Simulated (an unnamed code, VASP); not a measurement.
**W in two plane-wave programs**

Wanted: the spread between two codes on one cell, functional and k mesh. The structure shown is the start of the unnamed-code relaxation below; VASP solves that cell, so the two are compared at the walk's first step.

Program: the unnamed code. Level of theory: plane waves, with VASP 6.6.1 beside it; PBEsol. Results are calculated unless marked as measured.

In doubt: too few empty bands were carried, so the values of those runs are not to be relied on.

## Step 1: The structure

The cell holds 10 atoms: 10 W. Its edges and angles: a = 2.741 Å, b = 4.476 Å, c = 36.140 Å, α = 90.0°, β = 90.0°, γ = 144.7°. It derives from W (Tungsten). As first built, before any earlier steps moved the atoms or strained the cell (in the runner's words): stoichiometric True; symmetric True. Vacuum lies along c.

As a file:

```cif
data_structure
_symmetry_space_group_name_H-M 'P 1'
_symmetry_Int_Tables_number 1
_cell_length_a 2.7407
_cell_length_b 4.4755
_cell_length_c 36.1400
_cell_angle_alpha 90.000
_cell_angle_beta 90.000
_cell_angle_gamma 144.736
_cell_volume 255.94
loop_
_atom_site_label
_atom_site_type_symbol
_atom_site_fract_x
_atom_site_fract_y
_atom_site_fract_z
_atom_site_occupancy
W1 W 0.00000 0.00000 0.77864 1
W2 W 0.00000 0.50000 0.71672 1
W3 W 0.00000 0.00000 0.65480 1
W4 W 0.00000 0.50000 0.59288 1
W5 W 0.00000 0.00000 0.53096 1
W6 W 0.00000 0.50000 0.46904 1
W7 W 0.00000 0.00000 0.40712 1
W8 W 0.00000 0.50000 0.34520 1
W9 W 0.00000 0.00000 0.28328 1
W10 W 0.00000 0.50000 0.22136 1
```

## Step 2: unnamed code: relaxation, PBEsol

The unnamed code runs on its default PAW (the set named soft_2) files.

The two programs are compared at the cell with which this relaxation starts, whose forces are those of its first step.

input.yaml reads:

```yaml
crystal:
  lattice:
    - [2.7407019351, 0.0, 0.0]
    - [-3.6542692468, 2.5839585647, 0.0]
    - [0.0, 0.0, 36.1399638342]
  atoms:
    - { symbol: W, position: [1.0, 1.0, 0.778638406] }
    - { symbol: W, position: [1.0, 0.5, 0.71671876] }
    - { symbol: W, position: [1.0, 1.0, 0.654799114] }
    - { symbol: W, position: [1.0, 0.5, 0.592879469] }
    - { symbol: W, position: [1.0, 1.0, 0.530959823] }
    - { symbol: W, position: [1.0, 0.5, 0.469040177] }
    - { symbol: W, position: [1.0, 1.0, 0.407120531] }
    - { symbol: W, position: [1.0, 0.5, 0.345200886] }
    - { symbol: W, position: [1.0, 1.0, 0.28328124] }
    - { symbol: W, position: [1.0, 0.5, 0.221361594] }
kpoints:
  mp_grid: { grid: [18, 18, 1] }
scf:
  occupations: { method: fermi_dirac, width: 0.05 }
  n_extra_bands: 10
hamiltonian:
  xc: pbesol
  pseudopotentials: { kind: paw }
output:
  forces: true
  write_potential: true
  volumetric_format: []
relax:
  f_tol: 0.03
  max_steps: 45
  constraints: [{ sites: [3, 4, 5, 6] }]
```

Launch:

```sh
$ dft run input.yaml --threads 4 --pin off --max-ram 22528MiB --backend cpu --events-out ev --progress --plain --runs-dir out
```

Numbers of over 12 decimals in the logs are rounded to 6 here.

Output:

```text
scf.n_extra_bands = 10 over 70 filled bands (N_el = 140.0): the run solves 80 bands
Engine: dft, aarch64-unknown-linux-gnu
Pseudopotentials: kind: paw
Pseudopotential: W, paw, valence charge 14, recommended cutoff 420 eV (normal), W.paw
Functional definition: PBEsol
  exchange = pbesol_x
  correlation = pbesol_c
Crystal: 10 atoms, lattice volume = 255.938 Å³
Basis set: ecut = 420 eV, 5083 PW (Γ), exchange–correlation on 40×60×486 points (8 copies of the dense FFT grid, shifted against one another)
Bands: 80, of which v1, the nominal top of the filled ones, is band 70 counted from 1 (69 counted from 0)
Symmetry: 8 space group operations
Space group: Cmme (ITA 67), of the structure as read, at distance tolerance 6.3e-5 Å
k-points: 91 of 324
Non-local potential: W, projectors of the file, l = 0: 3, l = 1: 2, l = 2: 2, l = 3: 1
PAW form: soft (Blöchl's): semilocal exchange-correlation on the pseudo side does not see the compensation charge
PAW frozen core: W, regenerated for the run's functional, and the local potential with it (the file was generated under x = pbe(κ = 0.804, μ = 0.219515), c = pbe(β = 0.066725))
PAW one-centre angular grid: W, 590 points (default); XC on 64 Gauss nodes
Initial density: superposition of atomic densities (neutral atoms: chi_scale 0, normalization atom), corrected by the library's trained network
Initial wavefunctions: pseudopotential atomic-orbital guess
Functional: x = pbesol(κ = 0.804, μ = 0.123457), c = pbesol(β = 0.046)
SCF iter   1: F=—  HF=-102562.473309 eV  |F-HF|=—  |Δ(HF+E_count)|=         —  Δρ=6.69e-3  dr2=2.47e0  ethr=1.77e-3  ⟨swp⟩=8.0  Hψ=32704  notcnv=0  defer=7
preconditioner: auto → LDOS  [metal: Δε(μ)=0.009 eV  Ē_g=4.636 eV  σ=0.050 eV  W_gap=0.05  n_scr=48 (ndim 8)  ℏωp=18.0 eV  f_vac=0.342  D(μ)=6.83/eV (n_scr^D=24)  β→1.0]
SCF iter   2: F=—  HF=-102562.416097 eV  |F-HF|=—  |Δ(HF+E_count)|=   5.72e-2  Δρ=2.25e-3  dr2=5.46e-2  ethr=1.76e-3  ⟨swp⟩=2.1  Hψ=8889  notcnv=0  defer=24
SCF iter   3: F=—  HF=-102562.408502 eV  |F-HF|=—  |Δ(HF+E_count)|=   7.60e-3  Δρ=4.11e-4  dr2=1.33e-3  ethr=3.90e-5  ⟨swp⟩=2.8  Hψ=11359  notcnv=0  defer=81
SCF iter   4: F=—  HF=-102562.408923 eV  |F-HF|=—  |Δ(HF+E_count)|=   4.21e-4  Δρ=1.06e-4  dr2=9.05e-5  ethr=9.51e-7  ⟨swp⟩=3.2  Hψ=12611  notcnv=0  defer=79
iter 5 did not close the SCF: its close was put off for the readings that it lacked (scf_convergence_deferred on its scf_iter line)
SCF iter   5: F=-102562.408917 eV  HF=-102562.408919 eV  |F-HF|=1.68e-6  |Δ(HF+E_count)|=   4.60e-6  Δρ=3.32e-5  dr2=4.92e-6  ethr=6.47e-8  ⟨swp⟩=2.9  Hψ=11500  notcnv=0  defer=79
SCF iter   6: F=-102562.408920 eV  HF=-102562.408920 eV  |F-HF|=3.80e-7  |Δ(HF+E_count)|=   1.46e-6  Δρ=1.10e-5  dr2=7.49e-7  ethr=3.51e-9  ⟨swp⟩=12.3  Hψ=73300  notcnv=0
WARN: the highest band holds 1.252e-3 of 2 at k-index 65, k = (0.2222, -0.4444, 0.0000), over the threshold 1e-3 (by scf.eigensolver.empty_state_threshold) — raise scf.n_extra_bands (try 90 bands in all)
SCF 1 converged in 6 iterations: F = -102562.408920 eV  dr2 = 7.49e-7
  greatest PAW one-centre occupation: 1.000 electrons in one spin orbital (limit 2), on the W atom at site 9 (counted from 0), in its partial waves of l = 0
relax step   1: F+E_penalty+E_count = -102562.40891962 eV  Δ(F+E_penalty+E_count) = +0.000e0 eV  max|allowed force component| = 8.153e-1 eV/Å  Δτ_max = 0.0000 Å  (6 SCF iters, dr2 threshold 2.25e-5 eV, accepted)
Initial density: handed on by an earlier stage of this run
Initial wavefunctions: those handed on with the density
iter 1 solved again at ethr=1.35e-3 eV; its pass at ethr=3.10e-3 eV (dr2=1.89e0 eV) is discarded
SCF iter   1: F=—  HF=-102562.523324 eV  |F-HF|=—  |Δ(HF+E_count)|=         —  Δρ=1.39e-2  dr2=1.96e0  ethr=1.35e-3  ⟨swp⟩=1.7  Hψ=27915  notcnv=0  defer=24
preconditioner: auto → LDOS  [metal: Δε(μ)=0.004 eV  Ē_g=4.777 eV  σ=0.050 eV  W_gap=0.02  n_scr=48 (ndim 8)  ℏωp=18.0 eV  f_vac=0.353  D(μ)=6.25/eV (n_scr^D=24)  β→1.0]
SCF iter   2: F=—  HF=-102562.467657 eV  |F-HF|=—  |Δ(HF+E_count)|=   5.57e-2  Δρ=9.23e-3  dr2=8.97e-1  ethr=1.35e-3  ⟨swp⟩=4.1  Hψ=15749  notcnv=0  defer=48
SCF iter   3: F=—  HF=-102562.306643 eV  |F-HF|=—  |Δ(HF+E_count)|=   1.61e-1  Δρ=2.05e-3  dr2=2.99e-2  ethr=6.41e-4  ⟨swp⟩=3.2  Hψ=13426  notcnv=0  defer=90
SCF iter   4: F=—  HF=-102562.300387 eV  |F-HF|=—  |Δ(HF+E_count)|=   6.26e-3  Δρ=5.72e-4  dr2=1.34e-3  ethr=2.13e-5  ⟨swp⟩=2.9  Hψ=14237  notcnv=0  defer=93
SCF iter   5: F=—  HF=-102562.300604 eV  |F-HF|=—  |Δ(HF+E_count)|=   2.17e-4  Δρ=1.67e-4  dr2=9.65e-5  ethr=9.57e-7  ⟨swp⟩=2.5  Hψ=11497  notcnv=0  defer=93
SCF iter   6: F=-102562.300648 eV  HF=-102562.300650 eV  |F-HF|=1.72e-6  |Δ(HF+E_count)|=   4.56e-5  Δρ=5.68e-5  dr2=1.36e-5  ethr=2.97e-8  ⟨swp⟩=16.5  Hψ=86044  notcnv=0
SCF 2 converged in 6 iterations: F = -102562.300648 eV  dr2 = 1.36e-5
[...]
SCF iter   1: F=—  HF=-102562.493419 eV  |F-HF|=—  |Δ(HF+E_count)|=         —  Δρ=6.03e-6  dr2=2.85e-7  ethr=2.04e-10  ⟨swp⟩=1.2  Hψ=17881  notcnv=0  defer=95
preconditioner: auto → LDOS  [metal: Δε(μ)=0.003 eV  Ē_g=4.700 eV  σ=0.050 eV  W_gap=0.02  n_scr=48 (ndim 8)  ℏωp=18.0 eV  f_vac=0.350  D(μ)=6.54/eV (n_scr^D=24)  β→1.0]
SCF iter   2: F=—  HF=-102562.493390 eV  |F-HF|=—  |Δ(HF+E_count)|=   2.87e-5  Δρ=3.46e-6  dr2=1.41e-7  ethr=2.04e-10  ⟨swp⟩=2.2  Hψ=11970  notcnv=0  defer=95
SCF iter   3: F=-102562.493390 eV  HF=-102562.493390 eV  |F-HF|=2.65e-8  |Δ(HF+E_count)|=  7.71e-10  Δρ=2.17e-6  dr2=4.11e-8  ethr=7.14e-11  ⟨swp⟩=12.8  Hψ=59243  notcnv=0
WARN: the highest band holds 2.715e-3 of 2 at k-index 65, k = (0.2222, -0.4444, 0.0000), over the threshold 1e-3 (by scf.eigensolver.empty_state_threshold) — raise scf.n_extra_bands (try 90 bands in all)
SCF 6 converged in 3 iterations: F = -102562.493390 eV  dr2 = 4.11e-8
relax step   6: F+E_penalty+E_count = -102562.49339020 eV  Δ(F+E_penalty+E_count) = -1.016e-7 eV  max|allowed force component| = 2.876e-3 eV/Å  Δτ_max = 0.0000 Å  (3 SCF iters, accepted)
NSCF: frozen V_eff on 91 k-points
the band table was solved once a step of the walk had ended and its energy, with any forces and stress, was formed, with the checks that follow a solve (35217 applications of the Hamiltonian). They found nothing against the state; the energy, forces and stress were not computed again (output.eigenvalues in the input reference)
WARN: The output density's exchange-correlation potential varies sharply where the density is thin. Do not read a vacuum level from v_tot or v_xc, or from such a field of the output density. On a cell that repeats whose density bears no net charge and no dipole along the vacuum's axis use v_es (v_loc + v_h of the components); under efield.dipole_correction with no amplitude use v_es + v_field, which holds any externa [...]
SCF converged after 3 iterations
Free energy (F): -102562.493390 eV
Harris-Foulkes:  -102562.493390 eV  (|F-HF|=2.65e-8)
Internal energy: -102562.440412 eV  (E = F + TS)
E sigma→0 (E₀):  -102562.466901 eV
Entropy (-TS):   -0.052978 eV (-5.298 meV/atom)
Fermi energy:    12.094936 eV
--- Per-component energies (eV) ---
  E_band       = -2277.800811
  E_kinetic    = 4497.954465
  E_local      = -231805.398382  (includes V_loc(G=0)·N_el)
  E_nonlocal   = 33.327819
  E_hartree    = 114324.761090
  E_xc         = -2648.713487
  E_vxc        = -2381.814117  (∫ρ·V_xc dr)
  E_paw        = -84360.819250  (= ΣΔE_a)
  E_vpaw       = -1271.369839  (= ΣTr[D̂ρ^β])
  E_aug_tail   = -0.000599  (compensation charges beyond the density's cutoff)
  E_ewald      = 97394.230010
  E_core_change = 2.217922  (= ΣΔE_core)
  E_smearing   = -0.052978  (= −TS)
  E_closure    = 0.000000  (closes the sum)
  Σ components = -102562.493390   (vs F -102562.493390, Δ=0.00e0)
--- Forces (eV/Å), atoms counted from 1 ---
  atom   1  W      0.00000000     0.00000000     0.00275642
  atom   2  W      0.00000000     0.00000000     0.00287603
  atom   3  W      0.00000000     0.00000000    -0.00038616
  atom   4  W      0.00000000     0.00000000    -0.11107811
  atom   5  W      0.00000000    -0.00000000    -0.07122964
  atom   6  W      0.00000000    -0.00000000     0.07122964
  atom   7  W      0.00000000     0.00000000     0.11107811
  atom   8  W      0.00000000     0.00000000     0.00038616
  atom   9  W      0.00000000     0.00000000    -0.00287603
  atom  10  W      0.00000000     0.00000000    -0.00275642
  max |Σ_I F_I| component: 1.52e-17 eV/Å
--- Band table (eV; the first three rows and the last of 91) ---
  k-point 0: bands = [... 66 lower, 10.9081, 10.9087, 11.0916, 11.1147, 11.6199, 11.8611, 12.3120, 12.5805, ... 6 higher]
  k-point 1: bands = [... 66 lower, 10.9276, 10.9757, 11.0629, 11.2859, 11.6739, 11.7679, 12.3702, 12.4477, ... 6 higher]
  k-point 2: bands = [... 66 lower, 10.7043, 11.2013, 11.3022, 11.3368, 11.6104, 11.8543, 12.0387, 12.1612, ... 6 higher]
  k-point 90: bands = [... 66 lower, 12.3868, 12.7191, 13.0774, 13.4003, 13.4689, 13.5384, 13.6662, 13.7644, ... 6 higher]
--- Relaxed structure (6 steps of the walk, 5 accepted, 0 SCFs on fresh bases) ---
  F+E_penalty+E_count = -102562.49339020 eV   max|allowed force component| = 2.876e-3 eV/Å
  atoms:
    - { symbol: W, position: [1.0, 1.0, 0.775383] }
    - { symbol: W, position: [1.0, 0.5, 0.716110] }
    - { symbol: W, position: [1.0, 1.0, 0.654372] }
    - { symbol: W, position: [1.0, 0.5, 0.592879469] }
    - { symbol: W, position: [1.0, 1.0, 0.530959823] }
    - { symbol: W, position: [1.0, 0.5, 0.469040] }
    - { symbol: W, position: [1.0, 1.0, 0.407120531] }
    - { symbol: W, position: [1.0, 0.5, 0.345628] }
    - { symbol: W, position: [1.0, 1.0, 0.283890] }
    - { symbol: W, position: [1.0, 0.5, 0.224617] }
```

The job ended after 2.7 min (4 threads of Arm Neoverse V1, shared host; peak memory 1.6 GiB).

[end of part 1 of 2]

[Lines on the potential files, build, host, timing and source positions are cut from VASP's logs without a mark.]

[Logs are printed without paths, hosts, clocks, repeated set-up lines and the standing remarks that a program may print on its own settings, such as how far it seeks lower states.]

[Hosts, paths, dates, database ids (printed as entryN), source tags and the programs' standing remarks are cut or masked in the printed files.]

[VASP runs that did not converge can be left out without a line of their own.]
